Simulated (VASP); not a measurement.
# CrTe2 (P4/mmm) in VASP: single point with PBE

Aim: the single point of CrTe2 with PBE.

All numbers are computed with VASP 6.6.1; they aren't measurements. Logs are shortened: lines on timing, memory, paths and dates and some standing lists are left out, and cuts for length are marked.

### 1 The cell of the first run

The structure is tetragonal, space group P4/mmm (No. 123). Conventional cell: a = 5.022 Å, b = 5.022 Å, c = 3.088 Å, α = 90.00°, β = 90.00°, γ = 90.00°. Around Cr (site symmetry 4/mmm) lie 8 Te at 2.95 Å and 2 Cr at 3.09 Å. Around Te (site symmetry mmm) lie 4 Cr at 2.95 Å and 2 Te at 3.09 Å.

The cell was built by a generator and needn't be a form met in nature.

### 2 Single point, PBE, collinear spin, typed start (species swapped into the Hg2Pt type (P4/mmm, No. 123))

The input, INCAR:

```
ALGO = Normal ; EDIFF = 1E-6
ENCUT = 520 ; GGA = PE
ISIF = 2 ; ISMEAR = 0
ISPIN = 2 ; LASPH = True
LCHARG = False ; LMAXMIX = 4
LORBIT = 11 ; LREAL = False
LWAVE = False ; MAGMOM = 3 0 0
NBANDS = 23 ; NELM = 150
PREC = Accurate ; SIGMA = 0.1
```

The input, KPOINTS:

```
k-points
0
Gamma
  4 4 6
```

The input, POSCAR:

```
CrTe2
1.0
    5.0216005300      0.0000000000      0.0000000000
    0.0000000000      5.0216005300      0.0000000000
    0.0000000000      0.0000000000      3.0876942200
Cr Te
1 2
Direct
    0.0000000000      0.0000000000      0.0000000000
    0.5000000000      0.0000000000      0.5000000000
    0.0000000000      0.5000000000      0.5000000000
```

Potentials or basis: VASP PAW PBE potentials, release 64 (Cr_pv, Te).

The run is started by

```sh
> cat potpaw_PBE.64/Cr_pv/POTCAR potpaw_PBE.64/Te/POTCAR > POTCAR
> mpirun -np 1 vasp_std > vasp.out
```

OUTCAR:

```text
EDIFF = 1E-6
   ENCUT = 520
   GGA = PE
   ISIF = 2
   ISMEAR = 0
   ISPIN = 2
   LASPH = True
   LORBIT = 11
   LREAL = False
   NELM = 150
   PREC = Accurate

 ion  position               nearest neighbor table
   1  0.000  0.000  0.000-   2 2.95   3 2.95   2 2.95   3 2.95   3 2.95   3 2.95   2 2.95   2 2.95

   2  0.500  0.000  0.500-   1 2.95   1 2.95   1 2.95   1 2.95   3 3.55   3 3.55   3 3.55   3 3.55

   3  0.000  0.500  0.500-   1 2.95   1 2.95   1 2.95   1 2.95   2 3.55   2 3.55   2 3.55   2 3.55

  LATTYP: Found a simple tetragonal cell.
 ALAT       =     5.0216005300
 C/A-ratio  =     0.6148824865

  Lattice vectors:

 A1 = (   5.0216005300,   0.0000000000,   0.0000000000)
 A2 = (   0.0000000000,   5.0216005300,   0.0000000000)
 A3 = (   0.0000000000,   0.0000000000,   3.0876942200)

Analysis of symmetry for initial positions (statically):
=====================================================================
 Subroutine PRICEL returns:
 Original cell was already a primitive cell.

 Routine SETGRP: Setting up the symmetry group for a
 simple tetragonal supercell.

 Subroutine GETGRP returns: Found 16 space group operations
 (whereof 16 operations were pure point group operations)
 out of a pool of 16 trial point group operations.

The static configuration has the point symmetry D_4h.

Analysis of symmetry for dynamics (positions and initial velocities):
=====================================================================
 Subroutine PRICEL returns:
 Original cell was already a primitive cell.

 Routine SETGRP: Setting up the symmetry group for a
 simple tetragonal supercell.

 Subroutine GETGRP returns: Found 16 space group operations
 (whereof 16 operations were pure point group operations)
 out of a pool of 16 trial point group operations.

The dynamic configuration has the point symmetry D_4h.

Analysis of structural, dynamic, and magnetic symmetry:
=====================================================================
 Subroutine PRICEL returns:
 Original cell was already a primitive cell.

 Routine SETGRP: Setting up the symmetry group for a
 simple tetragonal supercell.

 Subroutine GETGRP returns: Found 16 space group operations
 (whereof 16 operations were pure point group operations)
 out of a pool of 16 trial point group operations.

The overall configuration has the point symmetry D_4h.

 Subroutine INISYM returns: Found 16 space group operations
 (whereof 16 operations are pure point group operations),
 and found     1 'primitive' translations

----------------------------------------------------------------------------------------

                                     Primitive cell

  volume of cell :      77.8608

  direct lattice vectors                    reciprocal lattice vectors
     5.021600530  0.000000000  0.000000000     0.199139695  0.000000000  0.000000000
     0.000000000  5.021600530  0.000000000     0.000000000  0.199139695  0.000000000
     0.000000000  0.000000000  3.087694220     0.000000000  0.000000000  0.323866267

  length of vectors
     5.021600530  5.021600530  3.087694220     0.199139695  0.199139695  0.323866267

  position of ions in fractional coordinates (direct lattice)
     0.000000000  0.000000000  0.000000000
     0.500000000  0.000000000  0.500000000
     0.000000000  0.500000000  0.500000000

  ion indices of the primitive-cell ions
   primitive index   ion index
                 1           1
                 2           2
                 3           3

----------------------------------------------------------------------------------------

 KPOINTS: k-points

Automatic generation of k-mesh.
 Grid dimensions read from file:
 generate k-points for:    4    4    6

 Generating k-lattice:

  Cartesian coordinates                     Fractional coordinates (reciprocal lattice)
     0.049784924  0.000000000  0.000000000     0.250000000  0.000000000  0.000000000
     0.000000000  0.049784924  0.000000000     0.000000000  0.250000000  0.000000000
     0.000000000  0.000000000  0.053977711     0.000000000  0.000000000  0.166666667

  Length of vectors
     0.049784924  0.049784924  0.053977711

  Shift w.r.t. Gamma in fractional coordinates (k-lattice)
     0.000000000  0.000000000  0.000000000

 Subroutine IBZKPT returns following result:
 ===========================================

 Found     24 irreducible k-points:

 Following reciprocal coordinates:
            Coordinates               Weight
  0.000000  0.000000  0.000000      1.000000
  0.250000  0.000000  0.000000      4.000000
  0.500000  0.000000  0.000000      2.000000
  0.250000  0.250000  0.000000      4.000000
  0.500000  0.250000  0.000000      4.000000
  0.500000  0.500000  0.000000      1.000000
[... 16 lines left out ...]
  0.500000  0.250000  0.500000      4.000000
  0.500000  0.500000  0.500000      1.000000
   k-points           NKPTS =     24   k-points in BZ     NKDIM =     24   number of bands    NBANDS=     23
   number of dos      NEDOS =    301   number of ions     NIONS =      3
   total plane-waves  NPLWV =  38400
   dimension x,y,z NGX =    40 NGY =   40 NGZ =   24
   dimension x,y,z NGXF=    80 NGYF=   80 NGZF=   48
   ions per type =               1   2
   NGX,Y,Z   is equivalent  to a cutoff of  13.24, 13.24, 12.92 a.u.
   NGXF,Y,Z  is equivalent  to a cutoff of  26.48, 26.48, 25.84 a.u.
 SYSTEM =  unknown system
   PREC   = accura    normal or accurate (medium, high low for compatibility)
   ISTART =      0    job   : 0-new  1-cont  2-samecut
   ICHARG =      2    charge: 1-file 2-atom 10-const
   ISPIN  =      2    spin polarized calculation?
   LNONCOLLINEAR =      F non collinear calculations
   LSORBIT =      F    spin-orbit coupling
   LASPH  =      T    aspherical Exc in radial PAW
   ENCUT  =  520.0 eV  38.22 Ry    6.18 a.u.   9.34  9.34  5.74*2*pi/ulx,y,z
   NELM   =    150;   NELMIN=  2; NELMDL= -5     # of ELM steps
   EDIFF  = 0.1E-05   stopping-criterion for ELM
   LREAL  =      F    real-space projection
   EDIFFG = 0.1E-04   stopping-criterion for IOM
   NSW    =      0    number of steps for IOM
   IBRION =     -1    ionic relax: 0-MD 1-quasi-New 2-CG
   NFREE  =      0    steps in history (QN), initial steepest desc. (CG)
   ISIF   =      2    stress and relaxation
   ISYM   =      2    0-nonsym 1-usesym 2-fastsym
   POTIM  = 0.5000    time-step for ionic-motion
   TEBEG  =    0.0;   TEEND  =   0.0 temperature during run
   PSTRESS=    0.0 pullay stress
   NELECT =      24.0000    total number of electrons
   NUPDOWN=      -1.0000    fix difference up-down
   EMIN   =  10.00;   EMAX   =-10.00  energy-range for DOS
   EFERMI =   0.00;   METHOD = LEGACY
   ISMEAR =     0;   SIGMA  =   0.10  broadening in eV -4-tet -1-fermi 0-gaus
   EFERMI_NEDOS =   21; number of points for ismear=-14 and -15
   IALGO  =     38    algorithm
   IMIX   =      4    mixing-type and parameters
     AMIX     =   0.40;   BMIX     =  1.00
     AMIX_MAG =   1.60;   BMIX_MAG =  1.00
  volume/ion in A,a.u.               =      25.95       175.14
  Fermi-wavevector in a.u.,A,eV,Ry     =   1.105874  2.089799 16.639349  1.222958
  Thomas-Fermi vector in A             =   2.242367
   LORBIT       =     11    0 simple, 1 ext, 2 COOP (PROOUT), +10 PAW based schemes
   GGA     = PE    functional components
   LHFCALC =     F    Hartree Fock is set to
   AEXX    =    0.0000 exact exchange contribution
   IVDW    =     0    specifies the selected vdW correction
   LEPSILON=     F    determine dielectric tensor
   LRPA    =     F    only Hartree local field effects (RPA)
 spin polarized calculation
 Gauss-broadening in eV      SIGMA  =   0.10
  energy-cutoff  :      520.00
  volume of cell :       77.86
 maximum number of plane-waves:      2156
 NGX is ok and might be reduce to    40
   NGX = 19   NGY = 19   NGZ = 11

 number of electron      23.9999999 magnetization       3.8194143

 Free energy of the ion-electron system (eV)
  ---------------------------------------------------
  ext. energy  EPLUGINS =         0.00000000
  ---------------------------------------------------
  free energy    TOTEN  =       -14.85732449 eV

  energy without entropy =      -14.84738924  energy(sigma->0) =      -14.85235687

 E-fermi :   7.1558     XC(G=0):  -9.8924

 val. band max:        7.1288779108   @ k =   0.0000   0.0000   0.5000
 cond. band min:       7.1926085933   @ k =   0.2500   0.2500   0.1667
 fundamental gap:      0.0637306825
 Fermi energy:         7.1558138055

 spin component 1

 k-point     1 :       0.0000    0.0000    0.0000
  band No.  band energies     occupation
      1     -37.0348      1.00000
      2     -37.0348      1.00000
      3     -37.0082      1.00000
      4      -6.2934      1.00000
      5      -4.3010      1.00000
      6       2.2217      1.00000
[... 15 lines left out ...]
     22      17.2484      0.00000
     23      18.5464      0.00000

 k-point     2 :       0.2500    0.0000    0.0000
  band No.  band energies     occupation
      1     -37.0349      1.00000
      2     -37.0348      1.00000
      3     -37.0082      1.00000
      4      -6.0380      1.00000
      5      -4.6183      1.00000
      6       1.9701      1.00000
[... 15 lines left out ...]
     22      16.2969      0.00000
     23      16.6203      0.00000

 k-point     3 :       0.5000    0.0000    0.0000
  band No.  band energies     occupation
      1     -37.0350      1.00000
      2     -37.0348      1.00000
      3     -37.0081      1.00000
      4      -5.4677      1.00000
      5      -5.2555      1.00000
      6       1.8571      1.00000
[... 15 lines left out ...]
     22      15.8569      0.00000
     23      16.2423      0.00000
[... 495 lines left out ...]
 k-point    23 :       0.5000    0.2500    0.5000
  band No.  band energies     occupation
      1     -37.0773      1.00000
      2     -37.0282      1.00000
      3     -37.0280      1.00000
      4      -3.0626      1.00000
      5      -3.0300      1.00000
      6       1.4583      1.00000
[... 15 lines left out ...]
     22      14.3168      0.00000
     23      16.5450      0.00000

 k-point    24 :       0.5000    0.5000    0.5000
  band No.  band energies     occupation
      1     -37.0774      1.00000
      2     -37.0282      1.00000
      3     -37.0282      1.00000
      4      -3.0088      1.00000
      5      -3.0088      1.00000
      6       1.7959      1.00000
[... 15 lines left out ...]
     22      15.7363      0.00000
     23      16.4079      0.00000
 Fermi energy:         7.1558138055

 spin component 2

 k-point     1 :       0.0000    0.0000    0.0000
  band No.  band energies     occupation
      1     -33.4727      1.00000
      2     -33.4578      1.00000
      3     -33.4578      1.00000
      4      -6.2640      1.00000
      5      -4.3426      1.00000
      6       2.3430      1.00000
[... 15 lines left out ...]
     22      18.2202      0.00000
     23      19.0908      0.00000

 k-point     2 :       0.2500    0.0000    0.0000
  band No.  band energies     occupation
      1     -33.4727      1.00000
      2     -33.4579      1.00000
      3     -33.4578      1.00000
      4      -6.0185      1.00000
      5      -4.6567      1.00000
      6       2.3462      1.00000
[... 15 lines left out ...]
     22      17.3346      0.00000
     23      18.2205      0.00000

 k-point     3 :       0.5000    0.0000    0.0000
  band No.  band energies     occupation
      1     -33.4726      1.00000
      2     -33.4581      1.00000
      3     -33.4578      1.00000
      4      -5.4527      1.00000
      5      -5.2933      1.00000
      6       2.4727      1.00000
[... 15 lines left out ...]
     22      16.3211      0.00000
     23      17.3603      0.00000
[... 495 lines left out ...]
 k-point    23 :       0.5000    0.2500    0.5000
  band No.  band energies     occupation
      1     -33.5494      1.00000
      2     -33.4498      1.00000
      3     -33.4495      1.00000
      4      -3.0871      1.00000
      5      -3.0671      1.00000
      6       1.6244      1.00000
[... 15 lines left out ...]
     22      16.6377      0.00000
     23      17.4383      0.00000

 k-point    24 :       0.5000    0.5000    0.5000
  band No.  band energies     occupation
      1     -33.5494      1.00000
      2     -33.4499      1.00000
      3     -33.4499      1.00000
      4      -3.0347      1.00000
      5      -3.0347      1.00000
      6       1.8326      1.00000
[... 15 lines left out ...]
     22      16.5624      0.00000
     23      16.5624      0.00000

------------------------ aborting loop because EDIFF is reached ----------------------------------------

  FORCE on cell =-STRESS in cart. coord.  units (eV):
  Direction    XX          YY          ZZ          XY          YZ          ZX
  --------------------------------------------------------------------------------------
  -------------------------------------------------------------------------------------
  Total        0.3759197      0.3759197      3.2707012      0.0000000      0.0000000      0.0000000
  in kB        7.7354757      7.7354757     67.3027563      0.0000000      0.0000000      0.0000000
  external PRESSURE =      27.5912359 kB  Pullay stress =       0.0000000 kB

 VOLUME and BASIS-vectors are now :
 -----------------------------------------------------------------------------
  energy-cutoff  :      520.00
  volume of cell :       77.86
      direct lattice vectors                 reciprocal lattice vectors
     5.021600530  0.000000000  0.000000000     0.199139695  0.000000000  0.000000000
     0.000000000  5.021600530  0.000000000     0.000000000  0.199139695  0.000000000
     0.000000000  0.000000000  3.087694220     0.000000000  0.000000000  0.323866267

 POSITION                                       TOTAL-FORCE (eV/Angst)
 -----------------------------------------------------------------------------------
      0.00000      0.00000      0.00000         0.000000      0.000000      0.000000
      2.51080      0.00000      1.54385         0.000000      0.000000      0.000000
      0.00000      2.51080      1.54385         0.000000      0.000000      0.000000
 -----------------------------------------------------------------------------------
    total drift:                               -0.000000     -0.000000     -0.000000

  FREE ENERGIE OF THE ION-ELECTRON SYSTEM (eV)
  ---------------------------------------------------
  free  energy   TOTEN  =       -14.8573244915 eV

  energy  without entropy=      -14.8473892429  energy(sigma->0) =      -14.85235687

 total charge

# of ion       s       p       d       tot
------------------------------------------
    1        0.214   6.144   4.184  10.542
    2        1.417   1.877   0.051   3.345
    3        1.417   1.877   0.051   3.345
--------------------------------------------------
tot          3.047   9.898   4.286  17.231

 magnetization (x)

# of ion       s       p       d       tot
------------------------------------------
    1        0.060   0.036   3.502   3.598
    2        0.011  -0.090   0.010  -0.069
    3        0.011  -0.090   0.010  -0.069
--------------------------------------------------
tot          0.082  -0.144   3.523   3.461
```

Wall time 80 s (1 thread of Intel Xeon Platinum 8488C (Sapphire Rapids), shared host); peak memory 0.26 GiB.

What came out:

```
Free energy                                           : -14.8573 eV
Pressure                                              : 2.8 GPa
Band gap on the k mesh                                : none (metal or under the smearing width)
Net moment                                            : 3.82 μB per cell
Site moments                                          : Cr +3.60; Te -0.07 μB
Valence electrons inside the program's atomic spheres : Cr 10.54; Te 3.35
```

Caveat: a cell with one magnetic atom can't hold antiferromagnetic order, which such compounds often take.
